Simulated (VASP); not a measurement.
# HgPt (P4/mmm) in VASP: notebook

HgPt is run at these levels: PBEsol; tasks: single point.

Everything below comes from runs of VASP 6.6.1. Logs are shortened: lines on timing, memory, paths and dates and some standing lists are left out, and cuts for length are marked.

### Step 1. The cell of the first run

It takes space group P4/mmm (No. 123, tetragonal). The conventional cell has a = 3.060 Å, b = 3.060 Å, c = 3.882 Å, α = 90.00°, β = 90.00°, γ = 90.00°. Hg (site symmetry 4/mmm) has 8 Pt at 2.91 Å and 6 Hg at 3.06 to 3.88 Å within 3.9 Å. Within 3.9 Å of Pt (site symmetry 4/mmm) lie 8 Hg at 2.91 Å and 6 Pt at 3.06 to 3.88 Å.

### Step 2. Single point, PBEsol (strain +0.030 along x and y, +0.015 along z)

INCAR

```
SYSTEM = HgPt
PREC = Accurate
ENCUT = 520
EDIFF = 1E-6
ISMEAR = 0
SIGMA = 0.15
LREAL = .False.
LASPH = .True.
NELM = 80
ALGO = Fast
ISIF = 2
LWAVE = .False.
LCHARG = .False.
GGA = PS
NBANDS = 18
```

KPOINTS

```
Automatic mesh
0
Gamma
  16 16 12
  0 0 0
```

POSCAR

```
HgPt
1.0
    3.0601300000      0.0000000000      0.0000000000
    0.0000000000      3.0601300000      0.0000000000
    0.0000000000      0.0000000000      3.8823750000
Hg Pt
1 1
Direct
    0.0000000000      0.0000000000      0.0000000000
    0.5000000000      0.5000000000      0.5000000000
```

Potentials or basis: VASP PAW PBE potentials, release 64 (Hg, Pt).

On the command line:

```console
$ cat potpaw_PBE.64/Hg/POTCAR potpaw_PBE.64/Pt/POTCAR > POTCAR
$ mpirun -np 1 vasp_std > vasp.out
```

OUTCAR:

```text
SYSTEM = HgPt
   PREC = Accurate
   ENCUT = 520
   EDIFF = 1E-6
   ISMEAR = 0
   LREAL = .False.
   LASPH = .True.
   NELM = 80
   ISIF = 2
   GGA = PS

 ion  position               nearest neighbor table
   1  0.000  0.000  0.000-   2 2.91   2 2.91   2 2.91   2 2.91   2 2.91   2 2.91   2 2.91   2 2.91

   2  0.500  0.500  0.500-   1 2.91   1 2.91   1 2.91   1 2.91   1 2.91   1 2.91   1 2.91   1 2.91

  LATTYP: Found a simple tetragonal cell.
 ALAT       =     3.0601300000
 C/A-ratio  =     1.2686961011

  Lattice vectors:

 A1 = (   3.0601300000,   0.0000000000,   0.0000000000)
 A2 = (   0.0000000000,   3.0601300000,   0.0000000000)
 A3 = (   0.0000000000,   0.0000000000,   3.8823750000)

Analysis of symmetry for initial positions (statically):
=====================================================================
 Subroutine PRICEL returns:
 Original cell was already a primitive cell.

 Routine SETGRP: Setting up the symmetry group for a
 simple tetragonal supercell.

 Subroutine GETGRP returns: Found 16 space group operations
 (whereof 16 operations were pure point group operations)
 out of a pool of 16 trial point group operations.

The static configuration has the point symmetry D_4h.

Analysis of symmetry for dynamics (positions and initial velocities):
=====================================================================
 Subroutine PRICEL returns:
 Original cell was already a primitive cell.

 Routine SETGRP: Setting up the symmetry group for a
 simple tetragonal supercell.

 Subroutine GETGRP returns: Found 16 space group operations
 (whereof 16 operations were pure point group operations)
 out of a pool of 16 trial point group operations.

The dynamic configuration has the point symmetry D_4h.

 Subroutine INISYM returns: Found 16 space group operations
 (whereof 16 operations are pure point group operations),
 and found     1 'primitive' translations

----------------------------------------------------------------------------------------

                                     Primitive cell

  volume of cell :      36.3561

  direct lattice vectors                    reciprocal lattice vectors
     3.060130000  0.000000000  0.000000000     0.326783503  0.000000000  0.000000000
     0.000000000  3.060130000  0.000000000     0.000000000  0.326783503  0.000000000
     0.000000000  0.000000000  3.882375000     0.000000000  0.000000000  0.257574294

  length of vectors
     3.060130000  3.060130000  3.882375000     0.326783503  0.326783503  0.257574294

  position of ions in fractional coordinates (direct lattice)
     0.000000000  0.000000000  0.000000000
[... 81 lines left out ...]
   NSW    =      0    number of steps for IOM
   IBRION =     -1    ionic relax: 0-MD 1-quasi-New 2-CG
   NFREE  =      0    steps in history (QN), initial steepest desc. (CG)
   ISIF   =      2    stress and relaxation
   ISYM   =      2    0-nonsym 1-usesym 2-fastsym
   POTIM  = 0.5000    time-step for ionic-motion
   TEBEG  =    0.0;   TEEND  =   0.0 temperature during run
   PSTRESS=    0.0 pullay stress
   NELECT =      22.0000    total number of electrons
   NUPDOWN=      -1.0000    fix difference up-down
   EMIN   =  10.00;   EMAX   =-10.00  energy-range for DOS
   EFERMI =   0.00;   METHOD = LEGACY
   ISMEAR =     0;   SIGMA  =   0.15  broadening in eV -4-tet -1-fermi 0-gaus
   EFERMI_NEDOS =   21; number of points for ismear=-14 and -15
   IALGO  =     68    algorithm
   IMIX   =      4    mixing-type and parameters
     AMIX     =   0.40;   BMIX     =  1.00
     AMIX_MAG =   1.60;   BMIX_MAG =  1.00
  volume/ion in A,a.u.               =      18.18       122.67
  Fermi-wavevector in a.u.,A,eV,Ry     =   1.384703  2.616709 26.087845  1.917403
  Thomas-Fermi vector in A             =   2.509182
   LORBIT       =      0    0 simple, 1 ext, 2 COOP (PROOUT), +10 PAW based schemes
   GGA     = PS    functional components
   LHFCALC =     F    Hartree Fock is set to
   AEXX    =    0.0000 exact exchange contribution
   IVDW    =     0    specifies the selected vdW correction
   LEPSILON=     F    determine dielectric tensor
   LRPA    =     F    only Hartree local field effects (RPA)
 non-spin polarized calculation
 RMM-DIIS sequential band-by-band and
 Gauss-broadening in eV      SIGMA  =   0.15
  energy-cutoff  :      520.00
  volume of cell :       36.36
 maximum number of plane-waves:       996
 NGX is ok and might be reduce to    24
   NGX = 11   NGY = 11   NGZ = 15

 number of electron      21.9999997 magnetization

 Free energy of the ion-electron system (eV)
  ---------------------------------------------------
  ext. energy  EPLUGINS =         0.00000000
  ---------------------------------------------------
  free energy    TOTEN  =        -7.48952312 eV

  energy without entropy =       -7.48289434  energy(sigma->0) =       -7.48620873

 E-fermi :   6.3207     XC(G=0): -12.5209

 val. band max:        6.3167439500   @ k =   0.2500   0.2500   0.5000
 cond. band min:       6.3228862424   @ k =   0.2500   0.0000   0.3333
 fundamental gap:      0.0061422924
 Fermi energy:         6.3206576959

 k-point     1 :       0.0000    0.0000    0.0000
  band No.  band energies     occupation
      1      -3.6349      2.00000
      2      -1.9393      2.00000
      3      -1.7447      2.00000
      4      -0.4727      2.00000
      5      -0.4727      2.00000
      6       0.0443      2.00000
[... 481 lines left out ...]
      5      -0.4305      2.00000
      6       1.3984      2.00000
[... 10 lines left out ...]
     17      18.2382      0.00000
     18      19.4372      0.00000

 [... further k-points ...]

------------------------ aborting loop because EDIFF is reached ----------------------------------------

  FORCE on cell =-STRESS in cart. coord.  units (eV):
  Direction    XX          YY          ZZ          XY          YZ          ZX
  --------------------------------------------------------------------------------------
  -------------------------------------------------------------------------------------
  Total       -1.8871210     -1.8871210     -1.5570115      0.0000000      0.0000000      0.0000000
  in kB      -83.1635638    -83.1635638    -68.6159626      0.0000000      0.0000000      0.0000000
  external PRESSURE =     -78.3143634 kB  Pullay stress =       0.0000000 kB

 VOLUME and BASIS-vectors are now :
 -----------------------------------------------------------------------------
  energy-cutoff  :      520.00
  volume of cell :       36.36
      direct lattice vectors                 reciprocal lattice vectors
     3.060130000  0.000000000  0.000000000     0.326783503  0.000000000  0.000000000
     0.000000000  3.060130000  0.000000000     0.000000000  0.326783503  0.000000000
     0.000000000  0.000000000  3.882375000     0.000000000  0.000000000  0.257574294

 POSITION                                       TOTAL-FORCE (eV/Angst)
 -----------------------------------------------------------------------------------
      0.00000      0.00000      0.00000         0.000000      0.000000      0.000000
      1.53007      1.53007      1.94119         0.000000      0.000000      0.000000
 -----------------------------------------------------------------------------------
    total drift:                                0.000000      0.000000     -0.000000

  FREE ENERGIE OF THE ION-ELECTRON SYSTEM (eV)
  ---------------------------------------------------
  free  energy   TOTEN  =        -7.4895231169 eV

  energy  without entropy=       -7.4828943443  energy(sigma->0) =       -7.48620873
```

OSZICAR:

```text
N       E                     dE             d eps       ncg     rms          rms(c)
DAV:   1     0.145187817758E+03    0.14519E+03   -0.11678E+04 11596   0.120E+03
DAV:   2    -0.462831821938E+01   -0.14982E+03   -0.14210E+03 11860   0.290E+02
DAV:   3    -0.785033168580E+01   -0.32220E+01   -0.32039E+01 13074   0.464E+01
DAV:   4    -0.786237986763E+01   -0.12048E-01   -0.12047E-01 12502   0.263E+00
DAV:   5    -0.786248833467E+01   -0.10847E-03   -0.10847E-03 12594   0.281E-01    0.110E+01
RMM:   6    -0.753965402092E+01    0.32283E+00   -0.47514E-01 11382   0.560E+00    0.766E+00
RMM:   7    -0.749381651649E+01    0.45838E-01   -0.11470E-01 11596   0.239E+00    0.246E+00
RMM:   8    -0.749004650198E+01    0.37700E-02   -0.11121E-02 11995   0.997E-01    0.399E-01
RMM:   9    -0.748953053890E+01    0.51596E-03   -0.10497E-03 12178   0.302E-01    0.110E-01
RMM:  10    -0.748952308702E+01    0.74519E-05   -0.10555E-04 12350   0.807E-02    0.248E-02
RMM:  11    -0.748952292644E+01    0.16059E-06   -0.18013E-05 12434   0.303E-02    0.777E-03
RMM:  12    -0.748952311687E+01   -0.19044E-06   -0.29432E-06 10076   0.133E-02
   1 F= -.74895231E+01 E0= -.74862087E+01  d E =-.662877E-02
```

Run time: 1.9 min. Hardware: 1 thread of AMD EPYC 7R13 (Zen 3), shared host; peak memory 0.29 GiB.

Results:

```
Free energy            : -7.4895 eV
Pressure               : -7.8 GPa
Band gap on the k mesh : zero (bands 11 and 12 overlap by 3.67 eV)
```

Stress tensor (GPa, compression positive):
```
-8.32  0.00  0.00
 0.00 -8.32  0.00
 0.00  0.00 -6.86
```

Levels at points of the mesh, in eV from the Fermi level:
```
           k point  band 8  band 9  band 10  band 11  band 12  band 13  band 14  band 15
(0.00, 0.00, 0.00)   -2.78   -1.15    -1.15    -0.90     1.83     6.24     8.00     8.00
(0.50, 0.00, 0.00)   -3.57   -3.46    -2.21    -1.60     0.59     8.54     9.54     9.83
(0.50, 0.50, 0.00)   -1.49   -1.46    -0.15    -0.06    -0.06     3.48     4.59     9.22
(0.00, 0.00, 0.50)   -3.95   -2.07    -2.07    -2.05    -1.05    12.93    12.93    13.54
(0.50, 0.00, 0.50)   -1.58   -1.47    -1.14    -1.03    -1.01     2.33     2.70    13.28
(0.50, 0.50, 0.50)   -4.05   -1.48    -0.15     1.29     4.54     5.68     5.68     5.84
```

Caveat: the cell differs from its parent crystal (strain +0.030 along x and y, +0.015 along z); the cell stands under tension; the PAW data sets were made with another functional, which shifts forces and pressure a little; spin-orbit coupling is left out, which moves the levels of the heavy elements.

### Step 3. Single point, PBEsol (strain +0.030 along x and y, +0.030 along z)

INCAR

```
PREC = Accurate ; ENCUT = 520
EDIFF = 1E-7 ; ISMEAR = 0
SIGMA = 0.15 ; LREAL = F
LASPH = T ; NELM = 60
ALGO = Fast ; ISIF = 2
LWAVE = F ; LCHARG = F
GGA = PS ; NBANDS = 18
```

KPOINTS

```
Automatic mesh
0
Gamma
  16 16 12
```

Edit POSCAR of step 2 so:

```diff
@@ -4,3 +4,3 @@
     0.0000000000      3.0601300000      0.0000000000
-    0.0000000000      0.0000000000      3.8823750000
+    0.0000000000      0.0000000000      3.9397500000
 Hg Pt
```

Potentials or basis: VASP PAW PBE potentials, release 64 (Hg, Pt).

On the command line:

```console
$ cat potpaw_PBE.64/Hg/POTCAR potpaw_PBE.64/Pt/POTCAR > POTCAR
$ mpirun -np 1 vasp_std > vasp.out
```

It took 2.1 min on 1 thread of AMD EPYC 7R13 (Zen 3), shared host; peak memory 0.29 GiB.

It converged, with:

```yaml
Free_energy: -7.4630 eV
Pressure: -9.7 GPa
Band_gap_on_the_k_mesh: zero (bands 11 and 12 overlap by 3.62 eV)
```

Stress tensor (GPa, compression positive):
```
-9.90  0.00  0.00
 0.00 -9.90  0.00
 0.00  0.00 -9.21
```

Levels at points of the mesh, in eV from the Fermi level:
| k point | band 8 | band 9 | band 10 | band 11 | band 12 | band 13 | band 14 | band 15 |
| --- | --- | --- | --- | --- | --- | --- | --- | --- |
| (0.00, 0.00, 0.00) | -2.75 | -1.10 | -1.10 | -0.83 | 1.69 | 5.93 | 8.14 | 8.14 |
| (0.50, 0.00, 0.00) | -3.48 | -3.36 | -2.10 | -1.52 | 0.67 | 8.29 | 9.26 | 9.60 |
| (0.50, 0.50, 0.00) | -1.48 | -1.39 | -0.07 | 0.07 | 0.07 | 3.43 | 4.64 | 9.07 |
| (0.00, 0.00, 0.50) | -3.86 | -2.05 | -1.96 | -1.96 | -0.96 | 12.86 | 12.86 | 13.55 |
| (0.50, 0.00, 0.50) | -1.51 | -1.43 | -1.10 | -1.00 | -0.91 | 2.23 | 2.68 | 13.37 |
| (0.50, 0.50, 0.50) | -3.92 | -1.46 | -0.07 | 1.34 | 4.60 | 5.66 | 5.66 | 5.74 |

Caveat: the cell differs from its parent crystal (strain +0.030 along x and y, +0.030 along z); the cell stands under tension; the PAW data sets were made with another functional, which shifts forces and pressure a little; spin-orbit coupling is left out, which moves the levels of the heavy elements.
